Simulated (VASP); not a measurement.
# LiMg (P-1) in VASP: further runs

LiMg is run at these levels: PBEsol; tasks: single point.

All numbers are computed with VASP 6.6.1; they aren't measurements. Logs are shortened: lines on timing, memory, paths and dates and some standing lists are left out, and cuts for length are marked.

**1. The cell of the first run**

The typed cell holds 6 atoms: a = 3.097 Å, b = 3.097 Å, c = 15.063 Å, α = 91.15°, β = 87.71°, γ = 120.00°.

**2. Single point, PBEsol (shear of c along a, cell held: +4.0 %)**

Input file INCAR:

```
SYSTEM = LiMg
ALGO = Fast
EDIFF = 1E-7
ENCUT = 520
GGA = PS
ISIF = 2
ISMEAR = 0
LASPH = .TRUE.
LCHARG = .FALSE.
LREAL = .FALSE.
LWAVE = .FALSE.
NBANDS = 16
NELM = 100
PREC = Accurate
SIGMA = 0.1
```

Input file KPOINTS:

```
k-points
0
G
  15 15 4
  0 0 0
```

Input file POSCAR:

```
LiMg
1.0
    3.0966003224      0.0000000000      0.0000000000
   -1.5483001612      2.6817345446      0.0000000000
    0.6020503943      0.0000000000     15.0512598565
Li Mg
3 3
Direct
    0.0000000000      0.0000000000      0.0000000000
    0.6666666667      0.3333333333      0.3333333333
    0.3333333333      0.6666666667      0.6666666667
    0.6666666667      0.3333333333      0.8333333333
    0.3333333333      0.6666666667      0.1666666667
    0.0000000000      0.0000000000      0.5000000000
```

Potentials or basis: VASP PAW PBE potentials, release 64 (Li_sv, Mg).

Command:

```sh
$ cat potpaw_PBE.64/Li_sv/POTCAR potpaw_PBE.64/Mg/POTCAR > POTCAR
$ mpirun -np 1 vasp_std > vasp.out
```

OUTCAR:

```text
SYSTEM = LiMg
   EDIFF = 1E-7
   ENCUT = 520
   GGA = PS
   ISIF = 2
   ISMEAR = 0
   LASPH = .TRUE.
   LREAL = .FALSE.
   NELM = 100
   PREC = Accurate

 ion  position               nearest neighbor table
   1  0.000  0.000  0.000-   4 3.03   5 3.03   4 3.08   5 3.08
   2  0.667  0.333  0.333-   5 3.03   6 3.03   5 3.08   6 3.08
   3  0.333  0.667  0.667-   4 3.03   6 3.03   4 3.08   6 3.08
   4  0.667  0.333  0.833-   3 3.03   1 3.03   3 3.08   1 3.08
   5  0.333  0.667  0.167-   2 3.03   1 3.03   2 3.08   1 3.08
   6  0.000  0.000  0.500-   2 3.03   3 3.03   2 3.08   3 3.08

  LATTYP: Found a base centered monoclinic cell.
 ALAT       =     3.0966003224
 B/A-ratio  =     1.7320508076
 C/A-ratio  =     4.8644624697
 COS(beta)  =    -0.0399680384

  Lattice vectors:

 A1 = (  -1.5483001612,   2.6817345446,   0.0000000000)
 A2 = (  -1.5483001612,  -2.6817345446,   0.0000000000)
 A3 = (   0.6020503943,   0.0000000000,  15.0512598565)

Analysis of symmetry for initial positions (statically):
=====================================================================
 Subroutine PRICEL returns following result:

  LATTYP: Found a triclinic cell.
 ALAT       =     5.3298914787
 B/A-ratio  =     1.0108786289
 C/A-ratio  =     0.5809874994
 COS(alpha) =     0.0186236247
 COS(beta)  =     0.3093199740
 COS(gamma) =     0.8331015612

  Lattice vectors:

 A1 = (  -0.2006834649,   1.7878230298,  -5.0170866183)
 A2 = (  -1.7489836257,  -0.8939115150,  -5.0170866198)
 A3 = (  -1.5483001612,   2.6817345446,   0.0000000000)

   3 primitive cells build up your supercell.

 Routine SETGRP: Setting up the symmetry group for a
 base centered monoclinic supercell.

 Subroutine GETGRP returns: Found  2 space group operations
 (whereof  2 operations were pure point group operations)
 out of a pool of  4 trial point group operations.

The static configuration has the point symmetry S_2 .

Analysis of symmetry for dynamics (positions and initial velocities):
=====================================================================
 Subroutine PRICEL returns following result:

  LATTYP: Found a triclinic cell.
 ALAT       =     5.3298914787
 B/A-ratio  =     1.0108786289
 C/A-ratio  =     0.5809874994
 COS(alpha) =     0.0186236247
 COS(beta)  =     0.3093199740
 COS(gamma) =     0.8331015612

  Lattice vectors:

 A1 = (  -0.2006834649,   1.7878230298,  -5.0170866183)
 A2 = (  -1.7489836257,  -0.8939115150,  -5.0170866198)
 A3 = (  -1.5483001612,   2.6817345446,   0.0000000000)

   3 primitive cells build up your supercell.

 Routine SETGRP: Setting up the symmetry group for a
 base centered monoclinic supercell.

 Subroutine GETGRP returns: Found  2 space group operations
 (whereof  2 operations were pure point group operations)
 out of a pool of  4 trial point group operations.

The dynamic configuration has the point symmetry S_2 .

 Subroutine INISYM returns: Found  2 space group operations
 (whereof  2 operations are pure point group operations),
 and found     3 'primitive' translations

----------------------------------------------------------------------------------------

                                     Primitive cell

  volume of cell :      41.6632

  direct lattice vectors                    reciprocal lattice vectors
    -0.200683465  1.787823030 -5.017086618     0.322934798  0.186446493 -0.145796634
    -1.748983626 -0.893911515 -5.017086620    -0.322934798 -0.186446493 -0.053522229
    -1.548300161  2.681734545  0.000000000    -0.322934798  0.186446493  0.079357013

  length of vectors
     5.329891479  5.387873390  3.096600322     0.400382114  0.376714491  0.381243641

  position of ions in fractional coordinates (direct lattice)
     0.000000000  0.000000000  0.000000000
     0.000000000  0.500000000  0.500000000

  ion indices of the primitive-cell ions
   primitive index   ion index
                 1           1
                 2           4

----------------------------------------------------------------------------------------

 KPOINTS: k-points

Automatic generation of k-mesh.
 Grid dimensions read from file:
 generate k-points for:   15   15    4

 Generating k-lattice:

  Cartesian coordinates                     Fractional coordinates (reciprocal lattice)
     0.021528987  0.012429766 -0.000861159     0.066666667 -0.000000000  0.000000000
     0.000000000  0.024859532  0.000000000     0.000000000  0.066666667  0.000000000
     0.000000000  0.000000000  0.016609905     0.000000000  0.000000000  0.250000000

  Length of vectors
     0.024874444  0.024859532  0.016609905

  Shift w.r.t. Gamma in fractional coordinates (k-lattice)
     0.000000000  0.000000000  0.000000000

 Subroutine IBZKPT returns following result:
 ===========================================

 Found    451 irreducible k-points:

 Following reciprocal coordinates:
            Coordinates               Weight
  0.000000  0.000000  0.000000      1.000000
  0.066667  0.000000  0.000000      2.000000
 -0.066667  0.066667  0.000000      2.000000
  0.133333 -0.000000  0.000000      2.000000
 -0.133333  0.133333  0.000000      2.000000
  0.200000 -0.000000  0.000000      2.000000
[... 16 lines left out ...]
  0.266667  0.066667  0.000000      2.000000
 -0.266667  0.333333  0.000000      2.000000
 [... further k-points ...]
   k-points           NKPTS =    451   k-points in BZ     NKDIM =    451   number of bands    NBANDS=     16
   number of dos      NEDOS =    301   number of ions     NIONS =      6
   total plane-waves  NPLWV =  64512
   dimension x,y,z NGX =    24 NGY =   24 NGZ =  112
   dimension x,y,z NGXF=    48 NGYF=   48 NGZF=  224
   ions per type =               3   3
   NGX,Y,Z   is equivalent  to a cutoff of  12.88, 12.88, 12.36 a.u.
   NGXF,Y,Z  is equivalent  to a cutoff of  25.77, 25.77, 24.72 a.u.
 SYSTEM =  LiMg
   PREC   = accura    normal or accurate (medium, high low for compatibility)
   ISTART =      0    job   : 0-new  1-cont  2-samecut
   ICHARG =      2    charge: 1-file 2-atom 10-const
   ISPIN  =      1    spin polarized calculation?
   LNONCOLLINEAR =      F non collinear calculations
   LSORBIT =      F    spin-orbit coupling
   LASPH  =      T    aspherical Exc in radial PAW
   ENCUT  =  520.0 eV  38.22 Ry    6.18 a.u.   5.76  5.76 28.01*2*pi/ulx,y,z
   NELM   =    100;   NELMIN=  2; NELMDL= -5     # of ELM steps
   EDIFF  = 0.1E-06   stopping-criterion for ELM
   LREAL  =      F    real-space projection
   EDIFFG = 0.1E-05   stopping-criterion for IOM
   NSW    =      0    number of steps for IOM
   IBRION =     -1    ionic relax: 0-MD 1-quasi-New 2-CG
   NFREE  =      0    steps in history (QN), initial steepest desc. (CG)
   ISIF   =      2    stress and relaxation
   ISYM   =      2    0-nonsym 1-usesym 2-fastsym
   POTIM  = 0.5000    time-step for ionic-motion
   TEBEG  =    0.0;   TEEND  =   0.0 temperature during run
   PSTRESS=    0.0 pullay stress
   NELECT =      15.0000    total number of electrons
   NUPDOWN=      -1.0000    fix difference up-down
   EMIN   =  10.00;   EMAX   =-10.00  energy-range for DOS
   EFERMI =   0.00;   METHOD = LEGACY
   ISMEAR =     0;   SIGMA  =   0.10  broadening in eV -4-tet -1-fermi 0-gaus
   EFERMI_NEDOS =   21; number of points for ismear=-14 and -15
   IALGO  =     68    algorithm
   IMIX   =      4    mixing-type and parameters
     AMIX     =   0.40;   BMIX     =  1.00
     AMIX_MAG =   1.60;   BMIX_MAG =  1.00
  volume/ion in A,a.u.               =      20.83       140.58
  Fermi-wavevector in a.u.,A,eV,Ry     =   0.807509  1.525971  8.871960  0.652071
  Thomas-Fermi vector in A             =   1.916141
   LORBIT       =      0    0 simple, 1 ext, 2 COOP (PROOUT), +10 PAW based schemes
   GGA     = PS    functional components
   LHFCALC =     F    Hartree Fock is set to
   AEXX    =    0.0000 exact exchange contribution
   IVDW    =     0    specifies the selected vdW correction
   LEPSILON=     F    determine dielectric tensor
   LRPA    =     F    only Hartree local field effects (RPA)
 non-spin polarized calculation
 RMM-DIIS sequential band-by-band and
 Gauss-broadening in eV      SIGMA  =   0.10
  energy-cutoff  :      520.00
  volume of cell :      124.99
 maximum number of plane-waves:      3386
   NGX = 11   NGY = 11   NGZ = 55

 number of electron      14.9999981 magnetization

 Free energy of the ion-electron system (eV)
  ---------------------------------------------------
  ext. energy  EPLUGINS =         0.00000000
  ---------------------------------------------------
  free energy    TOTEN  =       -11.26836739 eV

  energy without entropy =      -11.25545024  energy(sigma->0) =      -11.26190882

 E-fermi :   1.7051     XC(G=0):  -7.9463

 val. band max:        1.6987571253   @ k =   0.4667  -0.4667  -0.2500
 cond. band min:       1.7053282049   @ k =   0.4667   0.0000  -0.0000
 fundamental gap:      0.0065710797
 Fermi energy:         1.7051103280

 k-point     1 :       0.0000    0.0000    0.0000
  band No.  band energies     occupation
      1     -44.0067      2.00000
      2     -44.0067      2.00000
      3     -44.0067      2.00000
      4      -4.0385      2.00000
      5      -3.7069      2.00000
      6      -3.7069      2.00000
[... 8 lines left out ...]
     15      13.5205      0.00000
     16      13.5625      0.00000

 k-point     2 :       0.0667    0.0000    0.0000
  band No.  band energies     occupation
      1     -44.0062      2.00000
      2     -44.0062      2.00000
      3     -44.0062      2.00000
      4      -3.9506      2.00000
      5      -3.6225      2.00000
      6      -3.6096      2.00000
[... 8 lines left out ...]
     15      12.3946      0.00000
     16      12.8728      0.00000

 k-point     3 :      -0.0667    0.0667    0.0000
  band No.  band energies     occupation
      1     -44.0063      2.00000
      2     -44.0062      2.00000
      3     -44.0062      2.00000
      4      -3.9506      2.00000
      5      -3.6225      2.00000
      6      -3.6096      2.00000
[... 8 lines left out ...]
     15      12.3838      0.00000
     16      12.7825      0.00000

 k-point     4 :       0.1333   -0.0000    0.0000
  band No.  band energies     occupation
      1     -44.0049      2.00000
      2     -44.0049      2.00000
      3     -44.0048      2.00000
      4      -3.6876      2.00000
      5      -3.3579      2.00000
      6      -3.3311      2.00000
[... 8 lines left out ...]
     15      10.8024      0.00000
     16      11.5936      0.00000

 k-point     5 :      -0.1333    0.1333    0.0000
  band No.  band energies     occupation
      1     -44.0049      2.00000
      2     -44.0049      2.00000
      3     -44.0049      2.00000
      4      -3.6873      2.00000
      5      -3.3577      2.00000
      6      -3.3309      2.00000
[... 8 lines left out ...]
     15      11.0567      0.00000
     16      11.3754      0.00000

 k-point     6 :       0.2000   -0.0000    0.0000
  band No.  band energies     occupation
      1     -44.0028      2.00000
      2     -44.0028      2.00000
      3     -44.0028      2.00000
      4      -3.2514      2.00000
      5      -2.9156      2.00000
      6      -2.8733      2.00000
[... 8 lines left out ...]
     15       8.8759      0.00000
     16      10.4121      0.00000
[... 267 lines left out ...]
 k-point    21 :       0.2000    0.0667    0.0000
  band No.  band energies     occupation
      1     -44.0015      2.00000
      2     -44.0014      2.00000
      3     -44.0014      2.00000
      4      -2.9046      2.00000
      5      -2.5586      2.00000
      6      -2.5147      2.00000
[... 8 lines left out ...]
     15       8.1243      0.00000
     16       9.4218      0.00000

 k-point    22 :      -0.2000    0.2667    0.0000
  band No.  band energies     occupation
      1     -44.0015      2.00000
      2     -44.0014      2.00000
      3     -44.0014      2.00000
      4      -2.9034      2.00000
      5      -2.5580      2.00000
      6      -2.5137      2.00000
[... 8 lines left out ...]
     15       8.3008      0.00000
     16       9.6511      0.00000

 k-point    23 :       0.2667    0.0667    0.0000
  band No.  band energies     occupation
      1     -43.9992      2.00000
      2     -43.9992      2.00000
      3     -43.9991      2.00000
      4      -2.2161      2.00000
      5      -1.8591      2.00000
      6      -1.7970      2.00000
[... 8 lines left out ...]
     15       7.8046      0.00000
     16       8.1323      0.00000

 k-point    24 :      -0.2667    0.3333    0.0000
  band No.  band energies     occupation
      1     -43.9992      2.00000
      2     -43.9992      2.00000
      3     -43.9992      2.00000
      4      -2.2140      2.00000
      5      -1.8589      2.00000
      6      -1.7940      2.00000
[... 8 lines left out ...]
     15       8.0568      0.00000
     16       8.2617      0.00000

 [... further k-points ...]

------------------------ aborting loop because EDIFF is reached ----------------------------------------

  FORCE on cell =-STRESS in cart. coord.  units (eV):
  Direction    XX          YY          ZZ          XY          YZ          ZX
  --------------------------------------------------------------------------------------
  -------------------------------------------------------------------------------------
  Total       -0.0490564     -0.0453619      0.0090860      0.4214228     -0.0376610     -0.3229431
  in kB       -0.6288285     -0.5814708      0.1164691      5.4020028     -0.4827566     -4.1396426
  external PRESSURE =      -0.3646101 kB  Pullay stress =       0.0000000 kB

 VOLUME and BASIS-vectors are now :
 -----------------------------------------------------------------------------
  energy-cutoff  :      520.00
  volume of cell :      124.99
      direct lattice vectors                 reciprocal lattice vectors
     3.096600322  0.000000000  0.000000000     0.322934798  0.186446493 -0.012917392
    -1.548300161  2.681734545  0.000000000     0.000000000  0.372892985  0.000000000
     0.602050394  0.000000000 15.051259856     0.000000000  0.000000000  0.066439621

 POSITION                                       TOTAL-FORCE (eV/Angst)
 -----------------------------------------------------------------------------------
      0.00000      0.00000      0.00000         0.000000      0.000000      0.000000
      1.74898      0.89391      5.01709         0.000000     -0.000000      0.000000
      0.40137      1.78782     10.03417        -0.000000      0.000000      0.000000
      2.05001      0.89391     12.54272        -0.000000      0.000000     -0.000000
      0.10034      1.78782      2.50854        -0.000000      0.000000      0.000000
      0.30103      0.00000      7.52563        -0.000000      0.000000      0.000000
 -----------------------------------------------------------------------------------
    total drift:                                0.000000      0.000000      0.000000

  FREE ENERGIE OF THE ION-ELECTRON SYSTEM (eV)
  ---------------------------------------------------
  free  energy   TOTEN  =       -11.2683673922 eV

  energy  without entropy=      -11.2554502406  energy(sigma->0) =      -11.26190882
```

Wall time 23 min (1 thread of AMD EPYC 7R13 (Zen 3), shared host); peak memory 0.82 GiB.

Results:

| Property | Result |
| --- | --- |
| Free energy | -11.2684 eV |
| Band gap on the k mesh | zero (an odd number of electrons rules out a gap without spin polarisation) |

Caveat: the cell differs from its parent crystal (shear of c along a, cell held: +4.0 %); the cutoff is under 1.25 times the usual one of these potentials, so pressure, stress and relaxed cells hold a basis-set (Pulay) error; the PAW data sets were made with another functional, which shifts forces and pressure a little.

(Part 1 of 2 ends here.)
